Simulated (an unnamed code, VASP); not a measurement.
## ZrS2: VASP beside the unnamed code

Aim: how closely do two programs agree when they are given the same cell, functional and k mesh? The cell is taken from a series of VASP runs on this material, whose earlier steps may have relaxed, scaled or displaced it; both programs get it as it stands.

Method: plane waves, with VASP 6.6.1 beside it; relaxation of cell and atoms at LDA, in the unnamed code.

**1. Starting point**

Symmetry: P-3m1, No. 164, trigonal system. Conventional cell: a = 3.597 Å, b = 3.597 Å, c = 5.638 Å, α = 90.00°, β = 90.00°, γ = 120.00°. Nearest to Zr lie 6 S at 2.53 Å. Nearest to S lie 3 Zr at 2.53 Å. Farther neighbours and most contacts between anions are not listed.

**2. The unnamed code: relaxation of cell and atoms, LDA**

The unnamed code runs on its default PAW (the set named soft_2) files.

The relaxed volume is the usual yardstick between codes: its relative difference is about their pressure difference at one cell divided by the bulk modulus.

input.yaml reads:

```yaml
crystal:
  lattice:
    - [3.5966048044, 0.0, 0.0]
    - [-1.7983024022, 3.1147511279, 0.0]
    - [0.0, 0.0, 5.6381055781]
  atoms:
    - { symbol: Zr, position: [0.0, 0.0, 0.0] }
    - { symbol: S, position: [0.66666667, 0.33333333, 0.7424126878] }
    - { symbol: S, position: [0.33333333, 0.66666667, 0.2575873122] }
hamiltonian:
  xc: lda
  pseudopotentials: { kind: paw }
kpoints:
  mp_grid: { grid: [7, 7, 4] }
scf:
  occupations: { method: gaussian, width: 0.05 }
relax:
  f_tol: 0.01
  max_steps: 60
  cell: { stress_tol: 0.05 }
output:
  forces: true
  stress: true
```

On the command line:

```sh
> dft run input.yaml --threads 4 --pin off --max-ram 9216MiB --backend cpu --events-out ev --progress --plain --runs-dir out
```

Numbers of over 12 decimals in the logs are rounded to 6 here.

The log of the run:

```text
Engine: dft, aarch64-unknown-linux-gnu
Pseudopotentials: kind: paw
Pseudopotential: Zr, paw, valence charge 12, recommended cutoff 420 eV (normal), Zr.paw
Pseudopotential: S, paw, valence charge 6, recommended cutoff 420 eV (normal), S.paw
Functional definition: SPW92
  exchange = slater_x
  correlation = pw_c
Crystal: 3 atoms, lattice volume = 63.161 Å³
Basis set: ecut = 420 eV, 1231 PW (Γ)
Bands: 16, of which v1, the nominal top of the filled ones, is band 12 counted from 1 (11 counted from 0)
Symmetry: 12 space group operations
Space group: P-3m1 (ITA 164), of the structure as read, at distance tolerance 4.0e-5 Å
k-points: 28 of 196
Non-local potential: Zr, projectors of the file, l = 0: 3, l = 1: 2, l = 2: 2, l = 3: 2
Non-local potential: S, projectors of the file, l = 0: 2, l = 1: 2, l = 2: 2
PAW form: soft (Blöchl's): semilocal exchange-correlation on the pseudo side does not see the compensation charge
PAW frozen core: Zr, regenerated for the run's functional, and the local potential with it (the file was generated under x = pbe(κ = 0.804, μ = 0.219515), c = pbe(β = 0.066725))
PAW frozen core: S, regenerated for the run's functional, and the local potential with it (the file was generated under x = pbe(κ = 0.804, μ = 0.219515), c = pbe(β = 0.066725))
PAW one-centre angular grid: Zr, 590 points (default); XC on 64 Gauss nodes
PAW one-centre angular grid: S, 110 points (default); XC on 64 Gauss nodes
Initial density: superposition of atomic densities (neutral atoms: chi_scale 0, normalization atom), corrected by the library's trained network
Initial wavefunctions: pseudopotential atomic-orbital guess
Functional: x = slater, c = lda
SCF iter   1: F=—  HF=-5821.277599 eV  |F-HF|=—  |Δ(HF+E_count)|=         —  Δρ=6.49e-3  dr2=3.74e-2  ethr=1.77e-3  ⟨swp⟩=5.1  Hψ=2464  notcnv=0
preconditioner: auto → Resta (q_TF=auto, 2.322 Å⁻¹)  ε∞=6.6  [insulator: Δε(μ)=0.442 eV  Ē_g=7.881 eV  σ=0.050 eV  W_gap=1.00  n_scr=22 (ndim 8)  ℏωp=18.7 eV  f_vac=0.007  D(μ)=0.00/eV (n_scr^D=0)  ε∞_Penn≈6.6]
SCF iter   2: F=—  HF=-5821.270883 eV  |F-HF|=—  |Δ(HF+E_count)|=   6.72e-3  Δρ=2.95e-3  dr2=2.71e-3  ethr=1.56e-4  ⟨swp⟩=2.0  Hψ=742  notcnv=0
SCF iter   3: F=—  HF=-5821.270421 eV  |F-HF|=—  |Δ(HF+E_count)|=   4.62e-4  Δρ=1.27e-3  dr2=6.44e-4  ethr=1.13e-5  ⟨swp⟩=1.0  Hψ=448  notcnv=0
SCF iter   4: F=—  HF=-5821.270334 eV  |F-HF|=—  |Δ(HF+E_count)|=   8.66e-5  Δρ=1.37e-4  dr2=2.22e-5  ethr=2.68e-6  ⟨swp⟩=1.6  Hψ=566  notcnv=0
SCF iter   5: F=—  HF=-5821.270334 eV  |F-HF|=—  |Δ(HF+E_count)|=   2.38e-7  Δρ=3.62e-5  dr2=9.74e-7  ethr=9.23e-8  ⟨swp⟩=2.4  Hψ=687  notcnv=0
SCF iter   6: F=-5821.270335 eV  HF=-5821.270335 eV  |F-HF|=5.33e-9  |Δ(HF+E_count)|=   4.03e-7  Δρ=5.22e-6  dr2=2.28e-8  ethr=4.17e-10  ⟨swp⟩=5.0  Hψ=1642  notcnv=0
SCF 1 converged in 6 iterations: F = -5821.270335 eV  dr2 = 2.28e-8
  greatest PAW one-centre occupation: 0.997 electrons in one spin orbital (limit 2), on the Zr atom at site 0 (counted from 0), in its partial waves of l = 0
relax step   1: F+E_penalty+E_count = -5821.27033458 eV  Δ(F+E_penalty+E_count) = +0.000e0 eV  max|allowed force component| = 2.710e-2 eV/Å  Δτ_max = 0.0000 Å  P = -0.048 GPa  Ω = 63.161 Å³  (6 SCF iters, dr2 threshold 1.00e-7 eV, accepted)
[...]
relax step   2: F+E_penalty+E_count = -5821.27018317 eV  Δ(F+E_penalty+E_count) = +1.514e-4 eV  max|allowed force component| = 4.152e-2 eV/Å  Δτ_max = 0.0119 Å  P = +0.070 GPa  Ω = 63.526 Å³  energy of the carried Pulay correction = -4.441e-5 eV  (5 SCF iters, dr2 threshold 4.59e-8 eV, rejected (line search))
[...]
relax step   3: F+E_penalty+E_count = -5821.27043032 eV  Δ(F+E_penalty+E_count) = -9.573e-5 eV  max|allowed force component| = 1.161e-3 eV/Å  Δτ_max = 0.0047 Å  P = +0.006 GPa  Ω = 63.301 Å³  energy of the carried Pulay correction = -1.708e-5 eV  (7 SCF iters, accepted)
[...]
relax step   4: F+E_penalty+E_count = -5821.27044541 eV  Δ(F+E_penalty+E_count) = -1.509e-5 eV  max|allowed force component| = 1.163e-3 eV/Å  Δτ_max = 0.0000 Å  P = +0.006 GPa  Ω = 63.301 Å³  stress off target by 2.22e-2 GPa  SCF on the basis re-selected at this cell (its energy is not comparable with the rows above)  (3 SCF iters)
basis re-selected at this cell: Δ(F+E_penalty+E_count) = -1.509e-5 eV, ΔP = +0.000 GPa vs the last step (what re-selecting the basis moved, of the pressure what is left beyond the Pulay correction that the steps carried, after the strain that the cell walked since its last selection, with what the two solves' SCF thresholds leave and, on support functions, any second-order correction that the steps lacked; it is no m [...]
SCF converged after 3 iterations
Free energy (F): -5821.270445 eV
Harris-Foulkes:  -5821.270445 eV  (|F-HF|=6.37e-12)
Internal energy: -5821.270445 eV  (E = F + TS)
E sigma→0 (E₀):  -5821.270445 eV
Fermi energy:    8.332846 eV
--- Per-component energies (eV) ---
  E_band       = -146.737619
  E_kinetic    = 549.937297
  E_local      = -1203.749537  (includes V_loc(G=0)·N_el)
  E_nonlocal   = 141.040987
  E_hartree    = 413.957582
  E_xc         = -354.624964
  E_vxc        = -368.146390  (∫ρ·V_xc dr)
  E_paw        = -3986.192063  (= ΣΔE_a)
  E_vpaw       = -93.735177  (= ΣTr[D̂ρ^β])
  E_aug_tail   = 0.000025  (compensation charges beyond the density's cutoff)
  E_ewald      = -1382.316569
  E_core_change = 0.676796  (= ΣΔE_core)
  E_smearing   = -0.000000  (= −TS)
  E_closure    = 0.000000  (closes the sum)
  Σ components = -5821.270445   (vs F -5821.270445, Δ=0.00e0)
--- Forces (eV/Å), atoms counted from 1 ---
  atom   1  Zr     0.00000000     0.00000000     0.00000000
  atom   2  S      0.00000000     0.00000000     0.00116251
  atom   3  S      0.00000000    -0.00000000    -0.00116251
  max |Σ_I F_I| component: 3.70e-17 eV/Å
--- Stress (GPa, compression-positive) ---
       -0.001680       0.000000       0.000000
        0.000000      -0.001680       0.000000
       -0.000000       0.000000       0.022190
  P = ⅓ Tr σ = 0.0063 GPa (0.063 kbar)
--- Relaxed structure (3 steps of the walk, 2 accepted, 1 SCFs on fresh bases) ---
  F+E_penalty+E_count = -5821.27044541 eV   max|allowed force component| = 1.163e-3 eV/Å   (the final SCF, on the basis selected at the relaxed cell)
  cell:  # Å, volume = 63.3014 Å³
    - [3.597851, 0.0, 0.0]
    - [-1.798925, 3.115830, 0]
    - [0.0, 0, 5.646718]
  atoms:
    - { symbol: Zr, position: [0, 0, 0] }
    - { symbol: S, position: [0.666667, 0.333333, 0.743239] }
    - { symbol: S, position: [0.333333, 0.666667, 0.256761] }
```

Elapsed: 1.9 s, on 4 threads of Arm Neoverse V1, shared host; peak memory 0.35 GiB; 6.4 s of CPU time.

**3. VASP: relaxation of cell and atoms, LDA**

The same cell, functional (in two slightly different forms), mesh and smearing now go to VASP, with its own data sets and cutoff.

Lines of VASP's logs that name or quote its potential files are left out.

INCAR reads:

```
SYSTEM = ZrS2
PREC = Accurate
ENCUT = 400
EDIFF = 1E-06
NELM = 100
ISMEAR = 0
SIGMA = 0.05
LREAL = .FALSE.
ALGO = Normal
GGA = CA
NBANDS = 18
LORBIT = 11
LWAVE = .FALSE.
LCHARG = .FALSE.
KPAR = 2
IBRION = 2
NSW = 60
ISIF = 3
EDIFFG = -0.01
```

POSCAR reads:

```
ZrS2
1.0
    3.5966048044      0.0000000000      0.0000000000
   -1.7983024022      3.1147511279      0.0000000000
    0.0000000000      0.0000000000      5.6381055781
Zr S
1 2
Direct
    0.0000000000      0.0000000000      0.0000000000
    0.6666666700      0.3333333300      0.7424126878
    0.3333333300      0.6666666700      0.2575873122
```

KPOINTS reads:

```
Automatic mesh
0
Gamma
7 7 4
0 0 0
```

The projector-augmented-wave data sets are Zr_sv and S (LDA family, release 64).

On the command line:

```sh
> mpirun -np 2 vasp_std
```

The log of the run:

```text
[banner, memory and clock lines left out]
running    2 mpi-ranks, on    1 nodes
 distrk:  each k-point on    1 cores,    2 groups
 distr:  one band on    1 cores,    1 groups

 POSCAR found type information on POSCAR ZrS
 POSCAR found :  2 types and       3 ions
 LDA part: xc-table for (Slater(with rela. corr.)+CA(PZ))
 , standard interpolation
 POSCAR, INCAR and KPOINTS ok, starting setup
 FFT: planning ... GRIDC
 FFT: planning ... GRID_SOFT
 FFT: planning ... GRID
 WAVECAR not read
 entering main loop
       N       E                     dE             d eps       ncg     rms          rms(c)
DAV:   1     0.139593101839E+03    0.13959E+03   -0.10656E+04  1008   0.102E+03
DAV:   2    -0.174763065004E+02   -0.15707E+03   -0.15411E+03  1306   0.266E+02
DAV:   3    -0.251862094761E+02   -0.77099E+01   -0.76849E+01  1700   0.539E+01
DAV:   4    -0.253288795059E+02   -0.14267E+00   -0.14256E+00  1400   0.672E+00
DAV:   5    -0.253322272282E+02   -0.33477E-02   -0.33473E-02  1544   0.863E-01    0.176E+01
DAV:   6    -0.234891137706E+02    0.18431E+01   -0.61337E+00  1172   0.140E+01    0.844E+00
DAV:   7    -0.233989083792E+02    0.90205E-01   -0.57937E-01  1412   0.422E+00    0.387E+00
DAV:   8    -0.233930754506E+02    0.58329E-02   -0.84801E-02  1314   0.168E+00    0.721E-01
DAV:   9    -0.233914089824E+02    0.16665E-02   -0.10121E-02  1160   0.692E-01    0.448E-01
DAV:  10    -0.233914844247E+02   -0.75442E-04   -0.18227E-03  1344   0.316E-01    0.307E-01
DAV:  11    -0.233914232463E+02    0.61178E-04   -0.13150E-04  1262   0.912E-02    0.600E-02
DAV:  12    -0.233914236674E+02   -0.42117E-06   -0.28834E-05  1252   0.347E-02    0.273E-02
DAV:  13    -0.233914224397E+02    0.12278E-05   -0.66459E-06  1128   0.150E-02    0.796E-03
DAV:  14    -0.233914224181E+02    0.21581E-07   -0.21521E-07   644   0.293E-03
   1 F= -.23391422E+02 E0= -.23391422E+02  d E =-.233914E+02
 curvature:   0.00 expect dE= 0.000E+00 dE for cont linesearch  0.000E+00
 trial: gam= 0.00000 g(F)=  0.309E-05 g(S)=  0.603E-06 ort = 0.000E+00 (trialstep = 0.100E+01)
 search vector abs. value=  0.370E-05
 reached required accuracy - stopping structural energy minimisation
```

From OUTCAR (step 3):

```text
ion  position               nearest neighbor table
   1  0.000  0.000  0.000-   2 2.53   3 2.53   3 2.53   2 2.53   2 2.53   3 2.53
   2  0.667  0.333  0.742-   1 2.53   1 2.53   1 2.53
   3  0.333  0.667  0.258-   1 2.53   1 2.53   1 2.53

  LATTYP: Found a hexagonal cell.
 ALAT       =     3.5966048044
 C/A-ratio  =     1.5676188752

 Subroutine GETGRP returns: Found 12 space group operations
 (whereof 12 operations were pure point group operations)

The static configuration has the point symmetry D_3d.

 Found     28 irreducible k-points:

   k-points           NKPTS =     28   k-points in BZ     NKDIM =     28   number of bands    NBANDS=     18

   dimension x,y,z NGX =    24 NGY =   24 NGZ =   40
   dimension x,y,z NGXF=    48 NGYF=   48 NGZF=   80

   ENCUT  =  400.0 eV  29.40 Ry    5.42 a.u.   5.87  5.87  9.19*2*pi/ulx,y,z

   NELECT =      24.0000    total number of electrons

 k-points in reciprocal lattice and weights: Automatic mesh
   0.00000000  0.00000000  0.00000000       0.005
   0.14285714  0.00000000  0.00000000       0.031
   0.28571429  0.00000000  0.00000000       0.031
   0.42857143  0.00000000  0.00000000       0.031
   0.14285714  0.14285714  0.00000000       0.031
   0.28571429  0.14285714  0.00000000       0.061
   0.42857143  0.14285714  0.00000000       0.031
   0.28571429  0.28571429  0.00000000       0.031
   0.00000000  0.00000000  0.25000000       0.010
[...]
0.42857143  0.14285714  0.50000000       0.031
   0.28571429  0.28571429  0.50000000       0.031

 average (electrostatic) potential at core
       1 -78.0708       2 -85.6626       3 -85.6626

 E-fermi :   5.8570

 k-point     1 :       0.0000    0.0000    0.0000
  band No.  band energies     occupation
    ...
      8       2.4562      2.00000
      9       2.4562      2.00000
     10       5.3138      2.00000
     11       5.3138      2.00000
     12       5.5675      2.00000
     13       6.8406      0.00000
     14       6.8406      0.00000
     15       7.5258      0.00000
     16      10.1851      0.00000
     17      10.1851      0.00000
    ...

 k-point     2 :       0.1429    0.0000    0.0000
  band No.  band energies     occupation
    ...
      8       2.2822      2.00000
      9       2.5876      2.00000
     10       4.0351      2.00000
     11       4.7544      2.00000
     12       5.4141      2.00000
     13       6.8764      0.00000
     14       7.4587      0.00000
     15       7.7874      0.00000
     16       9.9356      0.00000
     17      10.2165      0.00000
    ...

 k-point     3 :       0.2857    0.0000    0.0000
  band No.  band energies     occupation
    ...
      8       1.9879      2.00000
      9       2.4782      2.00000
     10       2.7965      2.00000
     11       4.1666      2.00000
     12       4.5178      2.00000
     13       6.5305      0.00000
     14       8.1650      0.00000
     15       8.4498      0.00000
     16      10.6773      0.00000
     17      10.7261      0.00000
    ...

  Total        0.0008569      0.0008569     -0.0060046     -0.0000000      0.0000000     -0.0000000
  in kB        0.0217365      0.0217365     -0.1523159     -0.0000000      0.0000000     -0.0000000
  external PRESSURE =      -0.0362810 kB  Pullay stress =       0.0000000 kB

  energy-cutoff  :      400.00
  volume of cell :       63.16
      direct lattice vectors                 reciprocal lattice vectors
     3.596604804  0.000000000  0.000000000     0.278040000  0.160526469  0.000000000
    -1.798302402  3.114751128  0.000000000     0.000000000  0.321052938  0.000000000
     0.000000000  0.000000000  5.638105578     0.000000000  0.000000000  0.177364540

 POSITION                                       TOTAL-FORCE (eV/Angst)
 -----------------------------------------------------------------------------------
      0.00000      0.00000      0.00000         0.000000      0.000000      0.000000
      1.79830      1.03825      4.18580         0.000000      0.000000      0.005663
     -0.00000      2.07650      1.45230        -0.000000     -0.000000     -0.005663
 -----------------------------------------------------------------------------------
    total drift:                                0.000000      0.000000      0.000000

  FREE ENERGIE OF THE ION-ELECTRON SYSTEM (eV)
  ---------------------------------------------------
  free  energy   TOTEN  =       -23.3914224181 eV

  energy  without entropy=      -23.3914224181  energy(sigma->0) =      -23.39142242

 reached required accuracy - stopping structural energy minimisation

 total charge
# of ion       s       p       d       tot
------------------------------------------
    1        2.181   6.031   1.524   9.735
    2        1.346   2.404   0.000   3.750
    3        1.346   2.404   0.000   3.750
--------------------------------------------------
tot          4.872  10.839   1.524  17.235

[... 3 further parts left out ...]
```

The bonds form layers, held to each other by dispersion, which LDA lacks; its overbinding stands in for it by accident. The run keeps the 12 symmetry operations of its start, so it cannot find a distortion of lower symmetry.

**4. Differences**

Known differences besides the potentials themselves: the two LDA forms differ slightly; both relaxations stop at a tolerance, which leaves soft axes loose, and VASP keeps its plane-wave basis; the cutoff is 420 eV in the unnamed code and 400 eV in VASP; VASP's log shows a relativistic correction to its local exchange, the unnamed code's none; the unnamed code adds a Pulay correction to the stress that steers its cell, VASP none. Total energies have different zeros and are not compared.

Compared:

```
                                         quantity  unnamed  VASP  difference
                                      volume (Å³)   63.30  63.16     +0.22 %
edge a after relaxation, in the typed setting (Å)   3.598  3.597     +0.04 %
edge c after relaxation, in the typed setting (Å)   5.647  5.638     +0.15 %
```

The walks stopped with 0.01 GPa left in the unnamed code and 0.00 GPa in VASP; each walk ends within a tolerance, so the volume difference is uncertain by about these residues over the bulk modulus, most in soft cells.

**5. Results**

| Item | Value |
| --- | --- |
| difference in volume (relaxation of cell and atoms, LDA) | 0.22 % |

In words: The difference in volume is 0.22 % (relaxation of cell and atoms, LDA), within the 1.2 % picked in this series as the mark of a large difference, as far as the stopping tolerances let one tell. Such differences can come from data sets, numerical settings and the points named under the comparisons, not from the functional's error against experiment.

[Lines on the potential files, build, host, timing and source positions are cut from VASP's logs without a mark.]

[Logs are printed without paths, hosts, clocks, repeated set-up lines and the standing remarks that a program may print on its own settings, such as how far it seeks lower states.]

[Hosts, paths, dates, database ids (printed as entryN), source tags and the programs' standing remarks are cut or masked in the printed files.]
